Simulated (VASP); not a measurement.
# TiCo: fixed spin moments

Aim: the energy of TiCo as a function of its total moment. The start is a computed cell from the Materials Project.

Method: LDA, DFT+U (Co d 4 eV), spin-polarised from a ferromagnetic start (one magnetic atom a cell); plane waves and PAW (Co, Ti_sv), in the first sound run; inputs show where later runs differ, in VASP 6.6.1.

## Step 1: The structure

It takes space group Pm-3m (No. 221, cubic). Conventional cell: a = 2.986 Å, b = 2.986 Å, c = 2.986 Å, α = 90.00°, β = 90.00°, γ = 90.00°. Nearest to Co lie 8 Ti at 2.59 Å. Ti has 8 Co at 2.59 Å nearest. Farther neighbours are not listed.

## Step 2: Free moment

The unconstrained run gives the moment and the energy to count from.

INCAR reads:

```
SYSTEM = TiCo
PREC = Accurate
ENCUT = 350
EDIFF = 1E-06
NELM = 150
ISMEAR = 1
SIGMA = 0.05
LREAL = .FALSE.
ALGO = Normal
GGA = CA
NBANDS = 19
ISPIN = 2
MAGMOM = 2 0
LDAU = .TRUE.
LDAUTYPE = 2
LDAUL = 2 -1
LDAUU = 4 0
LDAUJ = 0 0
LDAUPRINT = 1
LASPH = .TRUE.
LMAXMIX = 4
LORBIT = 11
LWAVE = .FALSE.
LCHARG = .FALSE.
AMIX = 0.2
BMIX = 1E-04
AMIX_MAG = 0.8
BMIX_MAG = 1E-04
NEDOS = 1500
```

POSCAR reads:

```
TiCo
1.0
    2.9861109900      0.0000000000      0.0000000000
    0.0000000000      2.9861109900      0.0000000000
    0.0000000000      0.0000000000      2.9861109900
Co Ti
1 1
Direct
    0.5000000000      0.5000000000      0.5000000000
    0.0000000000      0.0000000000      0.0000000000
```

KPOINTS reads:

```
Automatic mesh
0
Gamma
8 8 8
0 0 0
```

The projector-augmented-wave data sets are Co and Ti_sv (LDA family, release 64).

Command:

```sh
> mpirun -np 1 vasp_std
```

Output:

```text
[banner, memory and clock lines left out]
running    1 mpi-ranks, on    1 nodes
 distrk:  each k-point on    1 cores,    1 groups
 distr:  one band on    1 cores,    1 groups

 POSCAR found type information on POSCAR CoTi
 POSCAR found :  2 types and       2 ions
 LDA part: xc-table for (Slater(with rela. corr.)+CA(PZ))
 , standard interpolation
 POSCAR, INCAR and KPOINTS ok, starting setup
 FFT: planning ... GRIDC
 FFT: planning ... GRID_SOFT
 FFT: planning ... GRID
 WAVECAR not read
 entering main loop
       N       E                     dE             d eps       ncg     rms          rms(c)
DAV:   1     0.135871128620E+03    0.13587E+03   -0.78206E+03  2740   0.107E+03
DAV:   2    -0.873493313582E+01   -0.14461E+03   -0.13939E+03  2683   0.286E+02
DAV:   3    -0.158526610735E+02   -0.71177E+01   -0.70337E+01  3073   0.746E+01
DAV:   4    -0.160650308126E+02   -0.21237E+00   -0.21183E+00  3310   0.113E+01
DAV:   5    -0.160709464325E+02   -0.59156E-02   -0.59153E-02  3119   0.169E+00    0.125E+01
DAV:   6    -0.146457432142E+02    0.14252E+01   -0.20403E+00  3029   0.177E+01    0.701E+00
DAV:   7    -0.142408063635E+02    0.40494E+00   -0.23665E+00  2980   0.203E+01    0.333E+00
DAV:   8    -0.142224510924E+02    0.18355E-01   -0.54868E-01  3867   0.692E+00    0.285E+00
DAV:   9    -0.142519871642E+02   -0.29536E-01   -0.25905E-01  3279   0.581E+00    0.174E+00
DAV:  10    -0.142707707188E+02   -0.18784E-01   -0.21727E-01  3200   0.308E+00    0.814E-01
DAV:  11    -0.142725983743E+02   -0.18277E-02   -0.11963E-02  3263   0.124E+00    0.346E-01
DAV:  12    -0.142756731969E+02   -0.30748E-02   -0.42410E-03  3451   0.583E-01    0.133E-01
DAV:  13    -0.142763273624E+02   -0.65417E-03   -0.10686E-03  3524   0.234E-01    0.798E-02
DAV:  14    -0.142764370918E+02   -0.10973E-03   -0.48349E-04  3264   0.158E-01    0.351E-02
DAV:  15    -0.142764629915E+02   -0.25900E-04   -0.46491E-05  3437   0.370E-02    0.201E-02
DAV:  16    -0.142764708067E+02   -0.78152E-05   -0.58673E-05  3358   0.447E-02    0.630E-03
DAV:  17    -0.142764712951E+02   -0.48833E-06   -0.96758E-07  2094   0.960E-03
   1 F= -.14276471E+02 E0= -.14276527E+02  d E =0.167087E-03  mag=     1.0275
```

Wall time 8.8 s (1 MPI rank of Intel Xeon 6975P-C (Granite Rapids), shared host); peak memory 0.12 GiB.

Lines that name or quote the potential files are left out of all logs, and their timing lines are given in words.

OUTCAR, selected parts (step 2):

```text
ion  position               nearest neighbor table
   1  0.500  0.500  0.500-   2 2.59   2 2.59   2 2.59   2 2.59   2 2.59   2 2.59   2 2.59   2 2.59

  LATTYP: Found a simple cubic cell.
 ALAT       =     2.9861109900

 Subroutine GETGRP returns: Found 48 space group operations
 (whereof 48 operations were pure point group operations)

The static configuration has the point symmetry O_h .

 Found     35 irreducible k-points:

   k-points           NKPTS =     35   k-points in BZ     NKDIM =     35   number of bands    NBANDS=     19

   dimension x,y,z NGX =    18 NGY =   18 NGZ =   18
   dimension x,y,z NGXF=    36 NGYF=   36 NGZF=   36

   ENCUT  =  350.0 eV  25.72 Ry    5.07 a.u.   4.56  4.56  4.56*2*pi/ulx,y,z

   NELECT =      21.0000    total number of electrons

 k-points in reciprocal lattice and weights: Automatic mesh
   0.00000000  0.00000000  0.00000000       0.002
   0.12500000  0.00000000  0.00000000       0.012
   0.25000000  0.00000000  0.00000000       0.012
   0.37500000  0.00000000  0.00000000       0.012
   0.50000000  0.00000000  0.00000000       0.006
   0.12500000  0.12500000  0.00000000       0.023
   0.25000000  0.12500000  0.00000000       0.047
   0.37500000  0.12500000  0.00000000       0.047
   0.50000000  0.12500000  0.00000000       0.023
[...]
0.50000000  0.50000000  0.37500000       0.012
   0.50000000  0.50000000  0.50000000       0.002

atom =   1  type =  1  l = 2

 onsite density matrix

spin component  1

  0.8765  0.0000  0.0000 -0.0000  0.0000
  0.0000  0.8765 -0.0000 -0.0000  0.0000
  0.0000 -0.0000  0.9068 -0.0000  0.0000
 -0.0000 -0.0000 -0.0000  0.8765 -0.0000
  0.0000  0.0000  0.0000 -0.0000  0.9068

spin component  2

  0.8148  0.0000 -0.0000 -0.0000 -0.0000
  0.0000  0.8148 -0.0000 -0.0000 -0.0000
 -0.0000 -0.0000  0.2489 -0.0000  0.0000
 -0.0000 -0.0000 -0.0000  0.8148  0.0000
 -0.0000 -0.0000  0.0000  0.0000  0.2489

 occupancies and eigenvectors

  o =  0.2489  v =  0.0000  0.0000  0.0000  0.0000  0.0000  0.0000  0.0000  0.0756 -0.0000 -0.9971      0.0000  0.0000  0.0000  0.0000  0.0000  0.0000  0.0000  0.0000  0.0000  0.0000
  o =  0.2489  v =  0.0000  0.0000  0.0000  0.0000  0.0000  0.0000 -0.0000 -0.9971 -0.0000 -0.0756      0.0000  0.0000  0.0000  0.0000  0.0000  0.0000  0.0000  0.0000  0.0000  0.0000
  o =  0.8148  v =  0.0000  0.0000  0.0000  0.0000  0.0000  0.0000  0.6947  0.0000 -0.7193  0.0000      0.0000  0.0000  0.0000  0.0000  0.0000  0.0000  0.0000  0.0000  0.0000  0.0000
  o =  0.8148  v =  0.0000  0.0000  0.0000  0.0000  0.0000  1.0000  0.0000  0.0000  0.0000  0.0000      0.0000  0.0000  0.0000  0.0000  0.0000  0.0000  0.0000  0.0000  0.0000  0.0000
  o =  0.8148  v =  0.0000  0.0000  0.0000  0.0000  0.0000  0.0000  0.7193 -0.0000  0.6947 -0.0000      0.0000  0.0000  0.0000  0.0000  0.0000  0.0000  0.0000  0.0000  0.0000  0.0000
  o =  0.8765  v =  1.0000  0.0000  0.0000  0.0000  0.0000  0.0000  0.0000  0.0000  0.0000  0.0000      0.0000  0.0000  0.0000  0.0000  0.0000  0.0000  0.0000  0.0000  0.0000  0.0000
  o =  0.8765  v =  0.0000 -0.4732 -0.0000  0.8809 -0.0000  0.0000  0.0000  0.0000  0.0000  0.0000      0.0000  0.0000  0.0000  0.0000  0.0000  0.0000  0.0000  0.0000  0.0000  0.0000
  o =  0.8765  v =  0.0000 -0.8809 -0.0000 -0.4732 -0.0000  0.0000  0.0000  0.0000  0.0000  0.0000      0.0000  0.0000  0.0000  0.0000  0.0000  0.0000  0.0000  0.0000  0.0000  0.0000
  o =  0.9068  v =  0.0000  0.0000 -0.8521 -0.0000  0.5234  0.0000  0.0000  0.0000  0.0000  0.0000      0.0000  0.0000  0.0000  0.0000  0.0000  0.0000  0.0000  0.0000  0.0000  0.0000
  o =  0.9068  v =  0.0000  0.0000 -0.5234 -0.0000 -0.8521  0.0000  0.0000  0.0000  0.0000  0.0000      0.0000  0.0000  0.0000  0.0000  0.0000  0.0000  0.0000  0.0000  0.0000  0.0000

 average (electrostatic) potential at core
       1 -78.3812       2 -71.4360

 E-fermi :   9.4652

 spin component 1
 k-point     1 :       0.0000    0.0000    0.0000
  band No.  band energies     occupation
    ...
      6       4.3802      1.00000
      7       4.3802      1.00000
      8       6.5551      1.00000
      9       6.5551      1.00000
     10       6.5551      1.00000
     11       9.7449     -0.00000
     12       9.7449     -0.00000
     13      12.2831      0.00000
     14      12.2831      0.00000
     15      12.2831      0.00000
    ...

 k-point     2 :       0.1250    0.0000    0.0000
  band No.  band energies     occupation
    ...
      6       4.4712      1.00000
      7       4.5147      1.00000
      8       6.5285      1.00000
      9       6.5285      1.00000
     10       6.5909      1.00000
     11       9.6537     -0.00000
     12       9.7902     -0.00000
     13      11.9192      0.00000
     14      11.9192      0.00000
     15      12.2391      0.00000
    ...

 k-point     3 :       0.2500    0.0000    0.0000
  band No.  band energies     occupation
    ...
      7       4.8646      1.00000
      8       6.4679      1.00000
      9       6.4679      1.00000
     10       6.6793      1.00000
     11       9.4139      1.02758
     12       9.7307     -0.00000
     13      11.2001      0.00000
     14      11.2001      0.00000
     15      12.1299      0.00000
     16      15.1394      0.00000
    ...

 k-point     4 :       0.3750    0.0000    0.0000
  band No.  band energies     occupation
    ...
      8       6.4136      1.00000
      9       6.4136      1.00000
     10       6.7719      1.00000
     11       9.0134      1.00000
     12       9.1375      1.00000
     13      10.6126      0.00000
     14      10.6126      0.00000
     15      12.0167      0.00000
     16      13.8804      0.00000
     17      23.0622      0.00000
    ...

 k-point     5 :       0.5000    0.0000    0.0000
  band No.  band energies     occupation
    ...
      8       6.3928      1.00000
      9       6.3928      1.00000
     10       6.8116      1.00000
     11       8.1497      1.00000
     12       9.0089      1.00000
     13      10.3936     -0.00000
     14      10.3936     -0.00000
     15      11.9685      0.00000
     16      13.6200      0.00000
     17      22.9960      0.00000
    ...

 k-point     6 :       0.1250    0.1250    0.0000
  band No.  band energies     occupation
    ...
      6       4.5696      1.00000
      7       4.6317      1.00000
      8       6.4557      1.00000
      9       6.4915      1.00000
     10       6.6421      1.00000
     11       9.6663     -0.00000
     12       9.7901     -0.00000
     13      11.5440      0.00000
     14      11.6700      0.00000
     15      12.2026      0.00000
    ...

  Total       -1.5551314     -1.5551314     -1.5551314     -0.0000000      0.0000000      0.0000000
  in kB      -93.5750001    -93.5750001    -93.5750001     -0.0000000      0.0000000      0.0000000
  external PRESSURE =     -93.5750001 kB  Pullay stress =       0.0000000 kB

  energy-cutoff  :      350.00
  volume of cell :       26.63
      direct lattice vectors                 reciprocal lattice vectors
     2.986110990  0.000000000  0.000000000     0.334883735  0.000000000  0.000000000
     0.000000000  2.986110990  0.000000000     0.000000000  0.334883735  0.000000000
     0.000000000  0.000000000  2.986110990     0.000000000  0.000000000  0.334883735

 POSITION                                       TOTAL-FORCE (eV/Angst)
 -----------------------------------------------------------------------------------
      1.49306      1.49306      1.49306         0.000000      0.000000      0.000000
      0.00000      0.00000      0.00000         0.000000      0.000000      0.000000
 -----------------------------------------------------------------------------------
    total drift:                                0.000000     -0.000000      0.000000

  FREE ENERGIE OF THE ION-ELECTRON SYSTEM (eV)
  ---------------------------------------------------
  free  energy   TOTEN  =       -14.2764712951 eV

  energy  without entropy=      -14.2766383818  energy(sigma->0) =      -14.27652699

 total charge
# of ion       s       p       d       tot
------------------------------------------
    1        0.539   0.470   7.357   8.366
    2        2.242   6.175   1.878  10.295
--------------------------------------------------
tot          2.781   6.645   9.235  18.661

 magnetization (x)
# of ion       s       p       d       tot
------------------------------------------
    1        0.026  -0.034   1.502   1.494
    2       -0.006  -0.032  -0.272  -0.310
--------------------------------------------------
tot          0.020  -0.066   1.230   1.184

[... 6 further parts left out ...]
```

The cell holds one magnetic atom, so no antiferromagnetic order fits into it. The k-mesh is coarse for a metal. A U on the itinerant d states of such a compound is hard to justify; it moves the bands at the Fermi level and favours large moments.

Numbers from this step:

- electronic cycles: 17
- electrons: 21
- free energy (TOTEN): -14.28 eV
- energy at zero smearing: -14.28 eV
- Fermi energy: 9.465 eV
- moment of the cell, from the last line of the log: 1.028 μB
- metallic: yes
- DOS at the Fermi level: 1.260 states/eV/cell

Spin moment in the PAW sphere by atom:

```csv
atom,spin moment in the PAW sphere (μB)
Co1,1.49
Ti2,-0.31
```

The density of states has structure finer than the step of the table below, so its rows give means over 1 eV, whole bins alone (the curve runs from -11.9 to 7.91 eV). Peaks (eV: height): total up -4.1: 3.21, -3.4: 3.65, -3.2: 3.77, 2.5: 2.93; total down -2.4: 3.69, -1.5: 3.54, 1.7: 5.41, 2.4: 3.73; Co s up -5.0: 0.149, -4.7: 0.174, -2.7: 0.127, -1.6: 0.191; Co s down -5.0: 0.116, -4.1: 0.172, -3.5: 0.226, -3.0: 0.116; Co p up -1.4: 0.168, -0.4: 0.245, 0.3: 0.169, 6.1: 0.128.

Means over bins of 0.109 eV. Table of density of states by energy, zero at the Fermi level; means over each step; 7 of 14 lines; values in states/eV/cell:

```csv
energy (eV),total up,total down,Co s up,Co s down,Co p up,Co p down,Co d up
-8,0,4.9e-5,0,0,0,0,0
-7,0.0448,0.0481,0.0139,0.0148,6.0e-4,7.0e-4,1.2e-4
-6,0.121,0.116,0.0349,0.0327,0.00412,0.00441,0.00382
-5,0.895,0.170,0.0858,0.0410,0.0118,0.0103,0.497
-4,2.18,0.516,0.0241,0.0681,0.0359,0.0212,1.65
-3,2.32,1.49,0.0347,0.0835,0.0226,0.0256,1.96
-2,0.449,2.36,0.0584,0.0115,0.0296,0.0549,0.141
-1,0.400,1.09,0.0187,0.00410,0.0506,0.108,0.0727
0,1.44,0.380,0.0160,0.00151,0.106,0.0372,0.218
1,0.987,1.25,0.00193,0.00378,0.0554,0.0301,0.0733
2,1.26,2.78,0.00103,0.0162,0.0263,0.0346,0.109
3,0.749,0.634,0.00125,0.00221,0.0140,0.0120,0.0688
4,0.319,0.349,0.00144,0.00316,0.0209,0.0257,0.0143
5,0.424,0.394,0.00606,0.00665,0.0445,0.0430,0.0289
6,0.262,0.232,0.00713,0.00646,0.0392,0.0337,0.0207
7,0.0935,0.116,0.00758,0.00344,0.0147,0.0208,0.00822
```

(Continued in part 2 of 3.)

[Lines on the potential files, build, host, timing and source positions are cut from VASP's logs without a mark.]

[Logs are printed without paths, hosts, clocks, repeated set-up lines and the standing remarks that a program may print on its own settings, such as how far it seeks lower states.]

[Hosts, paths, dates, database ids (printed as entryN), source tags and the programs' standing remarks are cut or masked in the printed files.]

[Runs that stopped without an error message from VASP are left out.]

[In band tables of VASP the shares of atoms and orbitals are scaled to a sum of 1 inside the atoms' spheres.]
